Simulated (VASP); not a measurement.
# Ag3Pt4 in VASP: notebook, part 2 of 2

VASP 6.6.1.

## (5) Relaxation of the atoms, PBEsol+D3

Input file INCAR:

```
SYSTEM = Ag3Pt4
  PREC = Accurate
  ENCUT = 520
  EDIFF = 1E-6
  ISMEAR = -1
  SIGMA = 0.05
  LREAL = .FALSE.
  LASPH = .TRUE.
  NELM = 60
  ALGO = Normal
  ISIF = 2
  LWAVE = .FALSE.
  LCHARG = .FALSE.
  LDIPOL = .TRUE.
  IDIPOL = 3
  DIPOL = 0.5 0.5 0.500
  GGA = PS
  IVDW = 11
  IBRION = 2
  NSW = 40
  EDIFFG = -0.01
```

Input file KPOINTS:

```
regular mesh
0
G
  8 8 1
  0 0 0
```

Input file POSCAR:

```
Ag3Pt4
1.0
    2.7953457527      0.0000000000      0.0000000000
   -1.3976728764      2.4208404343      0.0000000000
    0.0000000000      0.0000000000     29.2394945589
Pt Ag
4 3
Selective dynamics
Direct
    0.3333333333      0.6666666667      0.2565023819  F F F
    0.0000000000      0.0000000000      0.4188341273  F F F
    0.6666666667      0.3333333333      0.5811658727  T T T
    0.3333333333      0.6666666667      0.7434976181  T T T
    0.6666666667      0.3333333333      0.3376682546  F F F
    0.3333333333      0.6666666667      0.5000000000  T T T
    0.0000000000      0.0000000000      0.6623317454  T T T
```

Potentials or basis: VASP PAW PBE potentials, release 64 (Pt, Ag).

On the command line:

```console
$ cat potpaw_PBE.64/Pt/POTCAR potpaw_PBE.64/Ag/POTCAR > POTCAR
$ mpirun -np 1 vasp_std > vasp.out
```

OUTCAR:

```text
SYSTEM = Ag3Pt4
   PREC = Accurate
   ENCUT = 520
   EDIFF = 1E-6
   ISMEAR = -1
   LREAL = .FALSE.
   LASPH = .TRUE.
   NELM = 60
   ISIF = 2
   GGA = PS
   IVDW = 11
   IBRION = 2
   NSW = 40
   EDIFFG = -0.01
 IVDW          = 11

 ion  position               nearest neighbor table
   1  0.333  0.667  0.257-   5 2.87   5 2.87   5 2.87
   2  0.000  0.000  0.419-   6 2.87   5 2.87   6 2.87   5 2.87   6 2.87   5 2.87
   3  0.667  0.333  0.581-   6 2.87   7 2.87   6 2.87   7 2.87   7 2.87   6 2.87
   4  0.333  0.667  0.743-   7 2.87   7 2.87   7 2.87
   5  0.667  0.333  0.338-   1 2.87   2 2.87   1 2.87   2 2.87   2 2.87   1 2.87
   6  0.333  0.667  0.500-   3 2.87   2 2.87   3 2.87   2 2.87   2 2.87   3 2.87
   7  0.000  0.000  0.662-   4 2.87   3 2.87   4 2.87   3 2.87   4 2.87   3 2.87

  LATTYP: Found a hexagonal cell.
 ALAT       =     2.7953457527
 C/A-ratio  =    10.4600636721

  Lattice vectors:

 A1 = (   2.7953457527,   0.0000000000,   0.0000000000)
 A2 = (  -1.3976728764,   2.4208404343,   0.0000000000)
 A3 = (   0.0000000000,   0.0000000000,  29.2394945589)

Analysis of symmetry for initial positions (statically):
=====================================================================
 Subroutine PRICEL returns:
 Original cell was already a primitive cell.

 Routine SETGRP: Setting up the symmetry group for a
 hexagonal supercell.

[... 405 lines left out ...]

 dipolmoment           0.000000      0.000000      0.000347 electrons x Angstroem

--------------------------------------- Ionic step       18  -------------------------------------------

 number of electron      72.9999996 magnetization

 dipolmoment           0.000000      0.000000     -0.000596 electrons x Angstroem

 Free energy of the ion-electron system (eV)
  ---------------------------------------------------
  ext. energy  EPLUGINS =         0.00000000
  ---------------------------------------------------
  free energy    TOTEN  =       -36.60987336 eV

  energy without entropy =      -36.55738064  energy(sigma->0) =      -36.58362700

 E-fermi :   2.6346     XC(G=0):  -7.8779

 val. band max:        2.5826804358   @ k =   0.3750   0.0000   0.0000
 cond. band min:       2.6362700570   @ k =   0.2500   0.1250   0.0000
 fundamental gap:      0.0535896212
 Fermi energy:         2.6345617939

 k-point     1 :       0.0000    0.0000    0.0000
  band No.  band energies     occupation
      1      -6.0748      2.00000
      2      -5.5282      2.00000
      3      -4.8241      2.00000
      4      -4.6257      2.00000
      5      -3.8445      2.00000
      6      -3.6386      2.00000
[... 449 lines left out ...]
     42       8.2750      0.00000
     43       8.4088      0.00000

------------------------ aborting loop because EDIFF is reached ----------------------------------------

 vacuum level on the upper side and lower side of the slab       (xc-potential included)        -0.070        -0.055

 Edisp (eV)   -3.00076

 E8    (eV) :    -1.8957

  FORCE on cell =-STRESS in cart. coord.  units (eV):
  Direction    XX          YY          ZZ          XY          YZ          ZX
  --------------------------------------------------------------------------------------
  -------------------------------------------------------------------------------------
  Total      -9.79797    -9.79797    -1.94485     0.00000     0.00000     0.00000
  in kB     -79.33692   -79.33692   -15.74796     0.00000     0.00000     0.00000
  external pressure =      -58.14 kB  Pullay stress =        0.00 kB
[... 22 lines left out ...]
  FREE ENERGIE OF THE ION-ELECTRON SYSTEM (eV)
  ---------------------------------------------------
  free  energy   TOTEN  =       -39.6106300244 eV

  energy  without entropy=      -39.5581373044  energy(sigma->0) =      -39.58438366

 reached required accuracy - stopping structural energy minimisation

 vacuum level on the upper side and lower side of the slab         8.461         8.477
```

OSZICAR:

```text
N       E                     dE             d eps       ncg     rms          rms(c)
DAV:   1     0.492670361344E+03    0.49267E+03   -0.35594E+04   860   0.154E+03
DAV:   2    -0.143296795709E+02   -0.50700E+03   -0.48821E+03   953   0.332E+02
DAV:   3    -0.382422862051E+02   -0.23913E+02   -0.22151E+02  1063   0.631E+01
DAV:   4    -0.393281160943E+02   -0.10858E+01   -0.10176E+01   951   0.117E+01
[... 285 lines left out ...]
DAV:   4    -0.366098836452E+02    0.15281E-03   -0.12267E-03  1118   0.176E-01    0.445E-02
DAV:   5    -0.366098774138E+02    0.62315E-05   -0.27240E-05   923   0.194E-02    0.253E-02
DAV:   6    -0.366098797710E+02   -0.23572E-05   -0.32129E-05   569   0.340E-02    0.297E-02
DAV:   7    -0.366098732969E+02    0.64741E-05   -0.15292E-05   560   0.263E-02    0.215E-03
DAV:   8    -0.366098733553E+02   -0.58442E-07   -0.13466E-06   498   0.754E-03
  18 F= -.39610630E+02 E0= -.39584384E+02  d E =-.109843E-04
```

It took 32 min on 1 thread of Intel Xeon Platinum 8488C (Sapphire Rapids), shared host; peak memory 0.41 GiB.

Results:

| Item | Value |
| --- | --- |
| Free energy | -39.6106 eV |
| Energy gained by relaxing | 11.6 meV/atom |
| Ionic steps | 18 |
| Band gap on the k mesh | none (metal or under the smearing width) |
| Dispersion energy per atom | -0.429 eV |

Step by step:
```
step  energy change (eV)  largest force (eV/Å)  pressure (GPa)
   1              0.0000                0.4209           -7.92
   2             -0.0077                0.4201           -7.81
   3             -0.0175                0.4184           -7.49
   4             -0.0246                0.4178           -7.41
   5             -0.0394                0.4169           -7.12
   6             -0.0317                0.8530           -6.44
   7             -0.0429                0.4417           -6.92
   8             -0.0490                0.4146           -6.81
   9             -0.0618                0.4112           -6.48
  10             -0.0586                0.6670           -5.72
  11             -0.0655                0.4086           -6.19
  12             -0.0739                0.4079           -6.06
  13             -0.0811                0.4066           -5.78
  14             -0.0814                0.4073           -5.79
  15             -0.0814                0.4069           -5.80
  16             -0.0814                0.4163           -5.81
  17             -0.0814                0.4158           -5.81
  18             -0.0814                0.4192           -5.81
```

Final structure:
```
CELL_PARAMETERS angstrom
2.79535 0.00000 0.00000
-1.39767 2.42084 0.00000
0.00000 0.00000 29.23949
ATOMIC_POSITIONS crystal
Pt 0.33333 0.66667 0.25650
Pt 0.00000 0.00000 0.41883
Pt 0.66667 0.33333 0.57466
Pt 0.33333 0.66667 0.73141
Ag 0.66667 0.33333 0.33767
Ag 0.33333 0.66667 0.49676
Ag 0.00000 0.00000 0.65292
```

Caveat: the PAW data sets were made with another functional, which shifts forces and pressure a little. Spin-orbit coupling is left out, which matters for the levels of Pt.

## (6) Overview

```tsv
task	level	U	cell	atoms held fixed (from 0)	gap on the mesh (eV)	largest force (eV/Å)
single point	PBEsol+U	Ag d U = 6 eV, Pt d U = 6 eV	as given	-	none	0.73
single point	PBEsol+U	Ag d U = 8 eV, Pt d U = 8 eV	as given	-	none	0.93
relaxation of the atoms	PBEsol	-	atoms relaxed	[0, 4, 1]	none	-
relaxation of the atoms	PBEsol+D3	-	atoms relaxed	[0, 4, 1]	none	-
```

Alike in all rows: potentials or basis VASP PAW PBE potentials, release 64 (Pt, Ag); no spin polarisation; k mesh 8 × 8 × 1; cutoff (eV) 520; smearing fermi-dirac 0.05 eV.

Caveats: the PAW data sets were made with another functional, which shifts forces and pressure a little; U without spin polarisation on a metal has little footing (some runs); the U is typed as a test and isn't derived for this compound (some runs).

Absolute energies hang on the potentials; compare differences alone.
